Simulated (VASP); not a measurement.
# LiMnF4 (Cmcm) in VASP: electric field gradients with PBEsol+U

Aim: the electric field gradients of LiMnF4 with PBEsol+U.

All numbers are computed with VASP 6.6.1; they aren't measurements. Logs are shortened: lines on timing, memory, paths and dates and some standing lists are left out, and cuts for length are marked.

### 1 The cell of the first run

It takes space group Cmcm (No. 63, orthorhombic). The conventional cell has a = 5.916 Å, b = 8.167 Å, c = 6.432 Å, α = 90.00°, β = 90.00°, γ = 90.00°. Within 2.4 Å of Mn (site symmetry 2/m) lie 6 F at 1.79 to 2.06 Å. Within 2.6 Å of F (site symmetry m) lie 1 Li at 1.94 Å and 2 Mn at 2.06 Å and 1 F at 2.56 Å. F (site symmetry m) has 1 Mn at 1.79 Å and 1 Li at 1.86 Å within 2.4 Å. Li (site symmetry m2m) has 4 F at 1.86 to 1.94 Å within 2.5 Å.

### 2 Electric field gradients, PBEsol+U, collinear spin, ferromagnetic start

INCAR

```
PREC = Accurate
ENCUT = 520
EDIFF = 1E-8
ISMEAR = -1
SIGMA = 0.02
LREAL = False
LASPH = True
NELM = 150
ALGO = Normal
ISIF = 2
LWAVE = False
LCHARG = False
ISPIN = 2
MAGMOM = 3.2 3.2 0 0 0 0 0 0 0 0 0 0
LORBIT = 11
LMAXMIX = 4
LDAU = True
LDAUTYPE = 2
LDAUL = 2 -1 -1
LDAUU = 3 0 0
LDAUJ = 0 0 0
LDAUPRINT = 1
GGA = PS
LEFG = True
NBANDS = 60
```

KPOINTS

```
regular mesh
0
Gamma
  4 4 3
```

POSCAR

```
LiMnF4
1.0
    2.9579440000     -4.0834560000      0.0000000000
    2.9579440000      4.0834560000      0.0000000000
    0.0000000000      0.0000000000      6.4315030000
Mn F Li
2 8 2
Direct
    0.0000000000      0.0000000000      0.5000000000
    0.0000000000      0.0000000000      0.0000000000
    0.7655948546      0.8009191300      0.7500000000
    0.8009191300      0.7655948546      0.2500000000
    0.7814345043      0.2185654957      0.4749474438
    0.2185654957      0.7814345043      0.9749474438
    0.7814345043      0.2185654957      0.0250525562
    0.2185654957      0.7814345043      0.5250525562
    0.2344051454      0.1990808700      0.2500000000
    0.1990808700      0.2344051454      0.7500000000
    0.3619659165      0.6380340835      0.7500000000
    0.6380340835      0.3619659165      0.2500000000
```

Potentials or basis: VASP PAW PBE potentials, release 64 (Mn_pv, F, Li_sv).

The run is started by

```console
$ cat potpaw_PBE.64/Mn_pv/POTCAR potpaw_PBE.64/F/POTCAR potpaw_PBE.64/Li_sv/POTCAR > POTCAR
$ mpirun -np 1 vasp_std > vasp.out
```

OUTCAR:

```text
PREC = Accurate
   ENCUT = 520
   EDIFF = 1E-8
   ISMEAR = -1
   LREAL = False
   LASPH = True
   NELM = 150
   ISIF = 2
   ISPIN = 2
   LORBIT = 11
   GGA = PS

 ion  position               nearest neighbor table
   1  0.000  0.000  0.500-   5 1.79   8 1.79   3 2.06   4 2.06   9 2.06  10 2.06
   2  0.000  0.000  0.000-   6 1.79   7 1.79   3 2.06   4 2.06   9 2.06  10 2.06
   3  0.766  0.801  0.750-  11 1.94   2 2.06   1 2.06
   4  0.801  0.766  0.250-  12 1.94   2 2.06   1 2.06
   5  0.781  0.219  0.475-   1 1.79  12 1.86
   6  0.219  0.781  0.975-   2 1.79  11 1.86
   7  0.781  0.219  0.025-   2 1.79  12 1.86
   8  0.219  0.781  0.525-   1 1.79  11 1.86
   9  0.234  0.199  0.250-  12 1.94   2 2.06   1 2.06
  10  0.199  0.234  0.750-  11 1.94   2 2.06   1 2.06
  11  0.362  0.638  0.750-   6 1.86   8 1.86   3 1.94  10 1.94
  12  0.638  0.362  0.250-   5 1.86   7 1.86   4 1.94   9 1.94

  LATTYP: Found a base centered orthorhombic cell.
 ALAT       =     5.9158880000
 B/A-ratio  =     1.3805048371
 C/A-ratio  =     1.0871576676

  Lattice vectors:

 A1 = (   2.9579440000,  -4.0834560000,   0.0000000000)
 A2 = (   2.9579440000,   4.0834560000,   0.0000000000)
 A3 = (   0.0000000000,   0.0000000000,   6.4315030000)

Analysis of symmetry for initial positions (statically):
=====================================================================
 Subroutine PRICEL returns:
 Original cell was already a primitive cell.

 Routine SETGRP: Setting up the symmetry group for a
 base centered orthorhombic supercell.

 Subroutine GETGRP returns: Found  8 space group operations
 (whereof  4 operations were pure point group operations)
 out of a pool of  8 trial point group operations.

The static configuration has the point symmetry C_2h.
 The point group associated with its full space group is D_2h.

Analysis of symmetry for dynamics (positions and initial velocities):
=====================================================================
 Subroutine PRICEL returns:
 Original cell was already a primitive cell.

 Routine SETGRP: Setting up the symmetry group for a
 base centered orthorhombic supercell.

 Subroutine GETGRP returns: Found  8 space group operations
 (whereof  4 operations were pure point group operations)
 out of a pool of  8 trial point group operations.

The dynamic configuration has the point symmetry C_2h.
 The point group associated with its full space group is D_2h.

Analysis of structural, dynamic, and magnetic symmetry:
[... 1939 lines left out ...]

  FREE ENERGIE OF THE ION-ELECTRON SYSTEM (eV)
  ---------------------------------------------------
  free  energy   TOTEN  =       -66.8760855562 eV

  energy  without entropy=      -66.8760855562  energy(sigma->0) =      -66.87608556

 Electric field gradients (V/A^2)
---------------------------------------------------------------------
 ion       V_xx      V_yy      V_zz      V_xy      V_xz      V_yz
---------------------------------------------------------------------
   1       0.037    -1.744     1.707    -0.000    -0.000    -1.109
   2       0.037    -1.744     1.707     0.000     0.000     1.109
   3      18.973   -80.992    62.019   -21.390     0.000     0.000
   4      18.973   -80.992    62.019    21.390     0.000    -0.000
   5     -65.053   120.046   -54.993    -0.000     0.000   -22.199
   6     -65.053   120.046   -54.993    -0.000    -0.000    22.199
   7     -65.053   120.046   -54.993     0.000     0.000    22.199
   8     -65.053   120.046   -54.993     0.000    -0.000   -22.199
   9      18.973   -80.992    62.019   -21.390    -0.000     0.000
  10      18.973   -80.992    62.019    21.390     0.000     0.000
  11      -0.411    -0.089     0.500    -0.000     0.000     0.000
  12      -0.411    -0.089     0.500     0.000    -0.000    -0.000
---------------------------------------------------------------------

 Electric field gradients after diagonalization (V/A^2)
 (convention: |V_zz| > |V_xx| > |V_yy|)
----------------------------------------------------------------------
 ion       V_xx      V_yy      V_zz     asymmetry (V_yy - V_xx)/ V_zz
----------------------------------------------------------------------
   1       2.033     0.037    -2.069       0.965
   2       2.033     0.037    -2.069       0.965
   3      62.019    23.358   -85.377       0.453
   4      62.019    23.358   -85.377       0.453
   5     -65.053   -57.765   122.818       0.059
   6     -65.053   -57.765   122.818       0.059
   7     -65.053   -57.765   122.818       0.059
   8     -65.053   -57.765   122.818       0.059
   9      62.019    23.358   -85.377       0.453
  10      62.019    23.358   -85.377       0.453
  11      -0.411    -0.089     0.500       0.645
  12      -0.411    -0.089     0.500       0.645
----------------------------------------------------------------------

           NMR quadrupolar parameters

 Cq : quadrupolar parameter    Cq=e*Q*V_zz/h
 eta: asymmetry parameters     (V_yy - V_xx)/ V_zz
 Q  : nuclear electric quadrupole moment in mb (millibarn)
----------------------------------------------------------------------
 ion       Cq(MHz)       eta       Q (mb)
----------------------------------------------------------------------
   1      -0.005       0.965       1.000
   2      -0.005       0.965       1.000
   3      -0.206       0.453       1.000
   4      -0.206       0.453       1.000
   5       0.297       0.059       1.000
   6       0.297       0.059       1.000
   7       0.297       0.059       1.000
   8       0.297       0.059       1.000
   9      -0.206       0.453       1.000
  10      -0.206       0.453       1.000
  11       0.001       0.645       1.000
  12       0.001       0.645       1.000
----------------------------------------------------------------------

 total charge

# of ion       s       p       d       tot
------------------------------------------
    1        0.259   6.320   4.793  11.372
    2        0.259   6.320   4.793  11.372
    3        1.732   4.354   0.000   6.086
    4        1.732   4.354   0.000   6.086
    5        1.736   4.359   0.000   6.095
    6        1.736   4.359   0.000   6.095
    7        1.736   4.359   0.000   6.095
    8        1.736   4.359   0.000   6.095
    9        1.732   4.354   0.000   6.086
   10        1.732   4.354   0.000   6.086
   11        2.016   0.050   0.000   2.066
   12        2.016   0.050   0.000   2.066
--------------------------------------------------
tot         18.425  47.591   9.586  75.602

 magnetization (x)

# of ion       s       p       d       tot
------------------------------------------
    1        0.018   0.025   3.738   3.781
    2        0.018   0.025   3.738   3.781
    3        0.004   0.033   0.000   0.036
    4        0.004   0.033   0.000   0.036
    5        0.000   0.014   0.000   0.014
    6        0.000   0.014   0.000   0.014
    7        0.000   0.014   0.000   0.014
    8        0.000   0.014   0.000   0.014
    9        0.004   0.033   0.000   0.036
   10        0.004   0.033   0.000   0.036
   11        0.000   0.001   0.000   0.001
   12        0.000   0.001   0.000   0.001
--------------------------------------------------
tot          0.051   0.237   7.476   7.763
```

OSZICAR:

```text
N       E                     dE             d eps       ncg     rms          rms(c)
DAV:   1     0.103435375299E+04    0.10344E+04   -0.47299E+04  3480   0.157E+03
DAV:   2     0.333942287443E+02   -0.10010E+04   -0.92891E+03  3544   0.455E+02
DAV:   3    -0.695205250578E+02   -0.10291E+03   -0.10165E+03  3944   0.157E+02
[... 12 lines left out ...]
DAV:  16    -0.668760831647E+02   -0.68480E-05   -0.48827E-06  3880   0.137E-02    0.453E-03
DAV:  17    -0.668760850555E+02   -0.18908E-05   -0.19237E-06  3800   0.836E-03    0.285E-03
DAV:  18    -0.668760854626E+02   -0.40711E-06   -0.35666E-07  3792   0.330E-03    0.138E-03
DAV:  19    -0.668760855322E+02   -0.69571E-07   -0.99150E-08  3532   0.206E-03    0.882E-04
DAV:  20    -0.668760855488E+02   -0.16615E-07   -0.24836E-08  3080   0.819E-04    0.434E-04
DAV:  21    -0.668760855562E+02   -0.74360E-08   -0.45140E-09  2452   0.570E-04
   1 F= -.66876086E+02 E0= -.66876086E+02  d E =-.825440E-13  mag=     8.0000
```

stdout:

```text
POSCAR found type information on POSCAR MnF Li
 POSCAR found :  3 types and      12 ions
 scaLAPACK will be used
 -----------------------------------------------------------------------------
|                                                                             |
|                                                                             |
|     You enforced a specific xc type in the INCAR file but a different       |
|     I HOPE YOU KNOW WHAT YOU ARE DOING!                                     |
|                                                                             |
 -----------------------------------------------------------------------------

 LDA part: xc-table for (Slater+PW92), standard interpolation
 POSCAR, INCAR and KPOINTS ok, starting setup
 FFT: planning ... GRIDC
 FFT: planning ... GRID_SOFT
 FFT: planning ... GRID
 WAVECAR not read
 entering main loop
ion   1

ion   2

ion   3

ion   4

ion   5

ion   6

ion   7

ion   8

ion   9

ion  10

ion  11

ion  12
```

Wall time 5.8 min (1 thread of Intel Xeon Platinum 8259CL at 2.50GHz (Skylake/Cascade Lake), shared host); peak memory 0.43 GiB.

What came out:

* Free energy: -66.8761 eV
* Largest force: 0.314 eV/Å
* Band gap on the k mesh: 1.38 eV
* Net moment: 8.00 μB per cell
* Site moments: Mn +3.78; F +0.04, +0.01 (each value once); Li +0.00 μB
* Largest electric field gradient by atom: Mn -2.1; F -85.4, +122.8 (each value once); Li +0.5 V/Å²
* Valence electrons inside the program's atomic spheres: Mn 11.37; F 6.09; Li 2.07

Forces on the atoms (eV/Å):
```
Mn   0.000  0.000  0.000
Mn   0.000  0.000  0.000
F   -0.054  0.003  0.000
F   -0.054 -0.003  0.000
F    0.000  0.313 -0.024
F    0.000 -0.313 -0.024
F    0.000  0.313  0.024
F    0.000 -0.313  0.024
F    0.054 -0.003  0.000
F    0.054  0.003  0.000
Li   0.000  0.018  0.000
Li   0.000 -0.018  0.000
```

Electric field gradients, principal values (V/Å²):
```
 atom    least   middle  greatest (by size)
 1 Mn    0.037    2.033              -2.069
 2 Mn    0.037    2.033              -2.069
  3 F   23.358   62.019             -85.377
  4 F   23.358   62.019             -85.377
  5 F  -57.765  -65.053             122.818
  6 F  -57.765  -65.053             122.818
  7 F  -57.765  -65.053             122.818
  8 F  -57.765  -65.053             122.818
  9 F   23.358   62.019             -85.377
 10 F   23.358   62.019             -85.377
11 Li   -0.089   -0.411               0.500
12 Li   -0.089   -0.411               0.500
```

Eigenvalues of the final occupation matrices:
| site | spin | trace | eigenvalues |
| --- | --- | --- | --- |
| site 1 d | 1 | 4.28 | 0.40 0.95 0.97 0.97 0.99 |
| site 1 d | 2 | 0.54 | 0.02 0.08 0.08 0.11 0.25 |
| site 2 d | 1 | 4.28 | 0.40 0.95 0.97 0.97 0.99 |
| site 2 d | 2 | 0.54 | 0.02 0.08 0.08 0.11 0.25 |

Caveat: without QUAD_EFG the Cq values of the log hold for a quadrupole moment of 1 mb, not for the nuclei; the PAW data sets were made with another functional, which shifts forces and pressure a little; the run started ferromagnetic, and an antiferromagnetic order may lie lower in energy. A k mesh can miss the band edges.
